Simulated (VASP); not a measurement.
# Si (I4_1/amd) in VASP: notebook, part 2 of 2

VASP 6.6.1.

## 4. Single point, PBE

INCAR

```
ALGO = Normal
EDIFF = 1E-6
ENCUT = 520
GGA = PE
ISIF = 2
ISMEAR = 1
LASPH = True
LCHARG = True
LELF = True
LREAL = False
LVHAR = True
LWAVE = False
NBANDS = 11
NELM = 100
PREC = Accurate
SIGMA = 0.1
```

KPOINTS

```
k-points
0
Gamma
  13 13 13
```

POSCAR

```
Si
1.0
   -2.3713700000      2.3713700000      1.3292700000
    2.3713700000     -2.3713700000      1.3292700000
    2.3713700000      2.3713700000     -1.3292700000
Si
2
Direct
    0.2500000000      0.7500000000      0.5000000000
    0.5000000000      0.5000000000      0.0000000000
```

Run with:

```
$ cat potpaw_PBE.64/Si/POTCAR > POTCAR
$ mpirun -np 1 vasp_std > vasp.out
```

Run time: 24 s. Hardware: 1 thread of AMD EPYC 9R45 (Zen 5), shared host; peak memory 0.15 GiB.

Results (log left out):

```
Free energy            : -10.2610 eV
Pressure               : 3.3 GPa
Band gap on the k mesh : zero (band 4 reaches 11.49 eV, above the bottom of band 5 at 5.29 eV)
```

Stress tensor (GPa, compression positive):
```
4.58 0.00 0.00
0.00 4.58 0.00
0.00 0.00 0.72
```

Levels at points of the mesh, in eV from the Fermi level:
| k point | band 1 | band 2 | band 3 | band 4 | band 5 | band 6 | band 7 | band 8 |
| --- | --- | --- | --- | --- | --- | --- | --- | --- |
| (0.00, 0.00, 0.00) | -13.90 | -2.44 | -2.44 | -1.73 | 1.56 | 7.53 | 9.14 | 9.15 |

## 5. Single point, PBE

INCAR

```
SYSTEM = Si
PREC = Accurate
ENCUT = 520
EDIFF = 1E-6
ISMEAR = 1
SIGMA = 0.05
LREAL = .False.
LASPH = .True.
NELM = 60
ALGO = Normal
ISIF = 2
LWAVE = .False.
LCHARG = .False.
GGA = PE
NBANDS = 11
```

KPOINTS

```
regular mesh
0
Gamma
  13 13 13
  0 0 0
```

POSCAR is that of step 4.

Potentials or basis: VASP PAW PBE potentials, release 64 (Si).

Run with:

```
$ cat potpaw_PBE.64/Si/POTCAR > POTCAR
$ mpirun -np 1 vasp_std > vasp.out
```

OUTCAR:

```text
SYSTEM = Si
   PREC = Accurate
   ENCUT = 520
   EDIFF = 1E-6
   ISMEAR = 1
   LREAL = .False.
   LASPH = .True.
   NELM = 60
   ISIF = 2
   GGA = PE

 ion  position               nearest neighbor table
   1  0.250  0.750  0.500-   2 2.46   2 2.46   2 2.46   2 2.46   2 3.10   2 3.10   2 3.10   2 3.10

   2  0.500  0.500  0.000-   1 2.46   1 2.46   1 2.46   1 2.46   1 3.10   1 3.10   1 3.10   1 3.10

  LATTYP: Found a body centered tetragonal cell.
 ALAT       =     4.7427400000
 C/A-ratio  =     0.5605493871

  Lattice vectors:

 A1 = (  -2.3713700000,   2.3713700000,   1.3292700000)
 A2 = (   2.3713700000,  -2.3713700000,   1.3292700000)
 A3 = (   2.3713700000,   2.3713700000,  -1.3292700000)

Analysis of symmetry for initial positions (statically):
=====================================================================
 Subroutine PRICEL returns:
 Original cell was already a primitive cell.

 Routine SETGRP: Setting up the symmetry group for a
 body centered tetragonal supercell.

 Subroutine GETGRP returns: Found 16 space group operations
 (whereof  8 operations were pure point group operations)
 out of a pool of 16 trial point group operations.

The static configuration has the point symmetry D_2d.
 The point group associated with its full space group is D_4h.

Analysis of symmetry for dynamics (positions and initial velocities):
=====================================================================
 Subroutine PRICEL returns:
 Original cell was already a primitive cell.

 Routine SETGRP: Setting up the symmetry group for a
 body centered tetragonal supercell.

 Subroutine GETGRP returns: Found 16 space group operations
 (whereof  8 operations were pure point group operations)
 out of a pool of 16 trial point group operations.

The dynamic configuration has the point symmetry D_2d.
 The point group associated with its full space group is D_4h.

 Subroutine INISYM returns: Found 16 space group operations
 (whereof  8 operations are pure point group operations),
 and found     1 'primitive' translations

----------------------------------------------------------------------------------------

                                     Primitive cell

  volume of cell :      29.9000

  direct lattice vectors                    reciprocal lattice vectors
    -2.371370000  2.371370000  1.329270000     0.000000000  0.210848581  0.376146306
     2.371370000 -2.371370000  1.329270000     0.210848581  0.000000000  0.376146306
     2.371370000  2.371370000 -1.329270000     0.210848581  0.210848581  0.000000000

  length of vectors
     3.607457565  3.607457565  3.607457565     0.431211280  0.431211280  0.298184923

  position of ions in fractional coordinates (direct lattice)
     0.250000000  0.750000000  0.500000000
     0.500000000  0.500000000  0.000000000

  ion indices of the primitive-cell ions
   primitive index   ion index
                 1           1
                 2           2

----------------------------------------------------------------------------------------

 KPOINTS: regular mesh

Automatic generation of k-mesh.
 Grid dimensions read from file:
 generate k-points for:   13   13   13

 Generating k-lattice:

  Cartesian coordinates                     Fractional coordinates (reciprocal lattice)
     0.000000000  0.016219122  0.028934331     0.076923077  0.000000000  0.000000000
     0.016219122  0.000000000  0.028934331     0.000000000  0.076923077  0.000000000
     0.016219122  0.016219122  0.000000000     0.000000000  0.000000000  0.076923077

  Length of vectors
     0.033170098  0.033170098  0.022937302

  Shift w.r.t. Gamma in fractional coordinates (k-lattice)
     0.000000000  0.000000000  0.000000000

 Subroutine IBZKPT returns following result:
 ===========================================

 Found    196 irreducible k-points:

 Following reciprocal coordinates:
            Coordinates               Weight
  0.000000  0.000000  0.000000      1.000000
  0.076923  0.000000 -0.000000      8.000000
  0.153846  0.000000 -0.000000      8.000000
  0.230769  0.000000 -0.000000      8.000000
  0.307692  0.000000 -0.000000      8.000000
  0.384615  0.000000  0.000000      8.000000
[... 16 lines left out ...]
  0.384615  0.153846  0.000000     16.000000
  0.461538  0.153846 -0.000000     16.000000
 [... further k-points ...]
   k-points           NKPTS =    196   k-points in BZ     NKDIM =    196   number of bands    NBANDS=     11
   number of dos      NEDOS =    301   number of ions     NIONS =      2
   total plane-waves  NPLWV =  21952
   dimension x,y,z NGX =    28 NGY =   28 NGZ =   28
   dimension x,y,z NGXF=    56 NGYF=   56 NGZF=   56
   ions per type =               2
   NGX,Y,Z   is equivalent  to a cutoff of  12.90, 12.90, 12.90 a.u.
   NGXF,Y,Z  is equivalent  to a cutoff of  25.81, 25.81, 25.81 a.u.
 SYSTEM =  Si
   PREC   = accura    normal or accurate (medium, high low for compatibility)
   ISTART =      0    job   : 0-new  1-cont  2-samecut
   ICHARG =      2    charge: 1-file 2-atom 10-const
   ISPIN  =      1    spin polarized calculation?
   LNONCOLLINEAR =      F non collinear calculations
   LSORBIT =      F    spin-orbit coupling
   LASPH  =      T    aspherical Exc in radial PAW
   ENCUT  =  520.0 eV  38.22 Ry    6.18 a.u.   6.71  6.71  6.71*2*pi/ulx,y,z
   NELM   =     60;   NELMIN=  2; NELMDL= -5     # of ELM steps
   EDIFF  = 0.1E-05   stopping-criterion for ELM
   LREAL  =      F    real-space projection
   EDIFFG = 0.1E-04   stopping-criterion for IOM
   NSW    =      0    number of steps for IOM
   IBRION =     -1    ionic relax: 0-MD 1-quasi-New 2-CG
   NFREE  =      0    steps in history (QN), initial steepest desc. (CG)
   ISIF   =      2    stress and relaxation
   ISYM   =      2    0-nonsym 1-usesym 2-fastsym
   POTIM  = 0.5000    time-step for ionic-motion
   TEBEG  =    0.0;   TEEND  =   0.0 temperature during run
   PSTRESS=    0.0 pullay stress
   NELECT =       8.0000    total number of electrons
   NUPDOWN=      -1.0000    fix difference up-down
   EMIN   =  10.00;   EMAX   =-10.00  energy-range for DOS
   EFERMI =   0.00;   METHOD = LEGACY
   ISMEAR =     1;   SIGMA  =   0.05  broadening in eV -4-tet -1-fermi 0-gaus
   EFERMI_NEDOS =   21; number of points for ismear=-14 and -15
   IALGO  =     38    algorithm
   IMIX   =      4    mixing-type and parameters
     AMIX     =   0.40;   BMIX     =  1.00
     AMIX_MAG =   1.60;   BMIX_MAG =  1.00
  volume/ion in A,a.u.               =      14.95       100.89
  Fermi-wavevector in a.u.,A,eV,Ry     =   1.054907  1.993485 15.140958  1.112829
  Thomas-Fermi vector in A             =   2.190085
   LORBIT       =      0    0 simple, 1 ext, 2 COOP (PROOUT), +10 PAW based schemes
   GGA     = PE    functional components
   LHFCALC =     F    Hartree Fock is set to
   AEXX    =    0.0000 exact exchange contribution
   IVDW    =     0    specifies the selected vdW correction
   LEPSILON=     F    determine dielectric tensor
   LRPA    =     F    only Hartree local field effects (RPA)
 non-spin polarized calculation
 Methfessel and Paxton  Order N= 1 SIGMA  =   0.05
  energy-cutoff  :      520.00
  volume of cell :       29.90
 maximum number of plane-waves:       816
   NGX = 13   NGY = 13   NGZ = 13

 number of electron       8.0000000 magnetization

 Free energy of the ion-electron system (eV)
  ---------------------------------------------------
  ext. energy  EPLUGINS =         0.00000000
  ---------------------------------------------------
  free energy    TOTEN  =       -10.26082278 eV

  energy without entropy =      -10.26056006  energy(sigma->0) =      -10.26073520

 E-fermi :   9.3851     XC(G=0): -10.9835

 val. band max:        9.3805254857   @ k =   0.3846   0.0000   0.0000
 cond. band min:       9.3866003515   @ k =  -0.4615   0.4615   0.0000
 fundamental gap:      0.0060748658
 Fermi energy:         9.3850514654

 k-point     1 :       0.0000    0.0000    0.0000
  band No.  band energies     occupation
      1      -4.5096      2.00000
      2       6.9504      2.00000
      3       6.9504      2.00000
      4       7.6573      2.00000
      5      10.9502      0.00000
      6      16.9162      0.00000
      7      18.5333      0.00000
      8      18.5433      0.00000
      9      18.5433      0.00000
     10      19.6562      0.00000
     11      20.1260      0.00000
[... 309 lines left out ...]
 k-point    24 :       0.4615    0.1538   -0.0000
  band No.  band energies     occupation
      1       0.4118      2.00000
      2       3.8943      2.00000
      3       4.8377      2.00000
      4       7.6642      2.00000
      5       9.3497      1.92470
      6      11.9836      0.00000
      7      13.5454      0.00000
      8      16.5490      0.00000
      9      18.3181      0.00000
     10      20.5498      0.00000
     11      21.6894      0.00000

 [... further k-points ...]
[... 5 lines left out ...]
  --------------------------------------------------------------------------------------
  -------------------------------------------------------------------------------------
  Total        0.8519365      0.8519365      0.1311898      0.0000000      0.0000000      0.0000000
  in kB       45.6505476     45.6505476      7.0297302      0.0000000      0.0000000      0.0000000
  external PRESSURE =      32.7769418 kB  Pullay stress =       0.0000000 kB

 VOLUME and BASIS-vectors are now :
 -----------------------------------------------------------------------------
  energy-cutoff  :      520.00
  volume of cell :       29.90
      direct lattice vectors                 reciprocal lattice vectors
    -2.371370000  2.371370000  1.329270000     0.000000000  0.210848581  0.376146306
     2.371370000 -2.371370000  1.329270000     0.210848581  0.000000000  0.376146306
     2.371370000  2.371370000 -1.329270000     0.210848581  0.210848581  0.000000000

 POSITION                                       TOTAL-FORCE (eV/Angst)
 -----------------------------------------------------------------------------------
      2.37137      0.00000      0.66463        -0.000000     -0.000000     -0.000000
      0.00000      0.00000      1.32927         0.000000      0.000000      0.000000
 -----------------------------------------------------------------------------------
    total drift:                                0.000000      0.000000      0.000000

  FREE ENERGIE OF THE ION-ELECTRON SYSTEM (eV)
  ---------------------------------------------------
  free  energy   TOTEN  =       -10.2608227759 eV

  energy  without entropy=      -10.2605600597  energy(sigma->0) =      -10.26073520
```

It took 23 s on 1 thread of AMD EPYC 9R45 (Zen 5), shared host; peak memory 0.15 GiB.

Results:

| Item | Value |
| --- | --- |
| Free energy | -10.2608 eV |
| Pressure | 3.3 GPa |
| Band gap on the k mesh | zero (band 4 reaches 11.49 eV, above the bottom of band 5 at 5.29 eV) |

Stress tensor (GPa, compression positive):
```
4.57 0.00 0.00
0.00 4.57 0.00
0.00 0.00 0.70
```

## 6. Single point, PBE

INCAR

```
PREC = Accurate
ENCUT = 520
EDIFF = 1E-7
ISMEAR = 1
SIGMA = 0.025
LREAL = F
LASPH = T
NELM = 60
ALGO = Normal
ISIF = 2
LWAVE = F
LCHARG = F
GGA = PE
NBANDS = 11
```

KPOINTS

```
Automatic mesh
0
Gamma
  13 13 13
```

POSCAR is that of step 5.

Potentials or basis: VASP PAW PBE potentials, release 64 (Si).

Run with:

```
$ cat potpaw_PBE.64/Si/POTCAR > POTCAR
$ mpirun -np 1 vasp_std > vasp.out
```

OUTCAR:

```text
PREC = Accurate
   ENCUT = 520
   EDIFF = 1E-7
   ISMEAR = 1
   LREAL = F
   LASPH = T
   NELM = 60
   ISIF = 2
   GGA = PE

 ion  position               nearest neighbor table
   1  0.250  0.750  0.500-   2 2.46   2 2.46   2 2.46   2 2.46   2 3.10   2 3.10   2 3.10   2 3.10

   2  0.500  0.500  0.000-   1 2.46   1 2.46   1 2.46   1 2.46   1 3.10   1 3.10   1 3.10   1 3.10

  LATTYP: Found a body centered tetragonal cell.
 ALAT       =     4.7427400000
 C/A-ratio  =     0.5605493871

  Lattice vectors:

 A1 = (  -2.3713700000,   2.3713700000,   1.3292700000)
 A2 = (   2.3713700000,  -2.3713700000,   1.3292700000)
 A3 = (   2.3713700000,   2.3713700000,  -1.3292700000)

Analysis of symmetry for initial positions (statically):
=====================================================================
 Subroutine PRICEL returns:
 Original cell was already a primitive cell.

 Routine SETGRP: Setting up the symmetry group for a
 body centered tetragonal supercell.

 Subroutine GETGRP returns: Found 16 space group operations
 (whereof  8 operations were pure point group operations)
 out of a pool of 16 trial point group operations.

[... 168 lines left out ...]
 fundamental gap:      0.0059155573
 Fermi energy:         9.3820610728

 k-point     1 :       0.0000    0.0000    0.0000
  band No.  band energies     occupation
      1      -4.5096      2.00000
      2       6.9503      2.00000
      3       6.9503      2.00000
      4       7.6575      2.00000
      5      10.9500      0.00000
      6      16.9161      0.00000
      7      18.5334      0.00000
      8      18.5432      0.00000
      9      18.5432      0.00000
     10      19.6563      0.00000
     11      20.1261      0.00000
[... 309 lines left out ...]
 k-point    24 :       0.4615    0.1538   -0.0000
  band No.  band energies     occupation
      1       0.4118      2.00000
      2       3.8942      2.00000
      3       4.8378      2.00000
      4       7.6642      2.00000
      5       9.3497      2.06957
      6      11.9836      0.00000
      7      13.5454      0.00000
      8      16.5489      0.00000
      9      18.3181      0.00000
     10      20.5498      0.00000
     11      21.6893      0.00000

 [... further k-points ...]
[... 5 lines left out ...]
  --------------------------------------------------------------------------------------
  -------------------------------------------------------------------------------------
  Total        0.8580666      0.8580666      0.1188307      0.0000000      0.0000000      0.0000000
  in kB       45.9790225     45.9790225      6.3674747      0.0000000      0.0000000      0.0000000
  external PRESSURE =      32.7751732 kB  Pullay stress =       0.0000000 kB

 VOLUME and BASIS-vectors are now :
 -----------------------------------------------------------------------------
  energy-cutoff  :      520.00
  volume of cell :       29.90
      direct lattice vectors                 reciprocal lattice vectors
    -2.371370000  2.371370000  1.329270000     0.000000000  0.210848581  0.376146306
     2.371370000 -2.371370000  1.329270000     0.210848581  0.000000000  0.376146306
     2.371370000  2.371370000 -1.329270000     0.210848581  0.210848581  0.000000000

 POSITION                                       TOTAL-FORCE (eV/Angst)
 -----------------------------------------------------------------------------------
      2.37137      0.00000      0.66463         0.000000     -0.000000      0.000000
      0.00000      0.00000      1.32927        -0.000000      0.000000     -0.000000
 -----------------------------------------------------------------------------------
    total drift:                                0.000000      0.000000      0.000000

  FREE ENERGIE OF THE ION-ELECTRON SYSTEM (eV)
  ---------------------------------------------------
  free  energy   TOTEN  =       -10.2606727406 eV

  energy  without entropy=      -10.2605277042  energy(sigma->0) =      -10.26062440
```

OSZICAR:

```text
N       E                     dE             d eps       ncg     rms          rms(c)
DAV:   1     0.510585400414E+01    0.51059E+01   -0.33704E+03  4312   0.608E+02
DAV:   2    -0.987548015004E+01   -0.14981E+02   -0.14435E+02  5598   0.831E+01
DAV:   3    -0.102758105691E+02   -0.40033E+00   -0.39695E+00  5538   0.111E+01
DAV:   4    -0.102774457367E+02   -0.16352E-02   -0.16350E-02  5270   0.896E-01
DAV:   5    -0.102774526682E+02   -0.69316E-05   -0.69310E-05  5421   0.531E-02    0.423E+00
DAV:   6    -0.102671531434E+02    0.10300E-01   -0.41601E-03  5035   0.328E-01    0.246E+00
DAV:   7    -0.102607044810E+02    0.64487E-02   -0.95220E-03  4839   0.529E-01    0.218E-01
DAV:   8    -0.102606946871E+02    0.97940E-05   -0.76655E-04  5128   0.154E-01    0.768E-02
DAV:   9    -0.102606730272E+02    0.21660E-04   -0.42419E-05  5331   0.341E-02    0.296E-02
DAV:  10    -0.102606726741E+02    0.35306E-06   -0.33120E-06  5349   0.115E-02    0.948E-03
DAV:  11    -0.102606727406E+02   -0.66485E-07   -0.10990E-07  3620   0.196E-03
   1 F= -.10260673E+02 E0= -.10260624E+02  d E =-.145036E-03
```

stdout:

```text
POSCAR found type information on POSCAR Si
 POSCAR found :  1 types and       2 ions
 scaLAPACK will be used
 LDA part: xc-table for (Slater+PW92), standard interpolation
 POSCAR, INCAR and KPOINTS ok, starting setup
 FFT: planning ... GRIDC
 FFT: planning ... GRID_SOFT
 FFT: planning ... GRID
 WAVECAR not read
 entering main loop
```

Wall time 31 s (1 thread of AMD EPYC 9R45 (Zen 5), shared host); peak memory 0.15 GiB.

Results:

```
Free energy            : -10.2607 eV
Pressure               : 3.3 GPa
Band gap on the k mesh : zero (band 4 reaches 11.49 eV, above the bottom of band 5 at 5.29 eV)
```

## 7. The runs side by side

| smearing | gap on the mesh (eV) | pressure (GPa) |
| --- | --- | --- |
| methfessel-paxton 0.25 eV | none | 3.3 |
| methfessel-paxton 0.15 eV | none | 3.3 |
| methfessel-paxton 0.1 eV | none | 3.3 |
| methfessel-paxton 0.05 eV | none | 3.3 |
| methfessel-paxton 0.025 eV | none | 3.3 |

Alike in all rows: task single point; level PBE; potentials or basis VASP PAW PBE potentials, release 64 (Si); no spin polarisation; cell as given; k mesh 13 × 13 × 13; cutoff (eV) 520.

Every run on the cell as given and a fine mesh finds a metal.

Absolute energies hang on the potentials; compare differences alone.
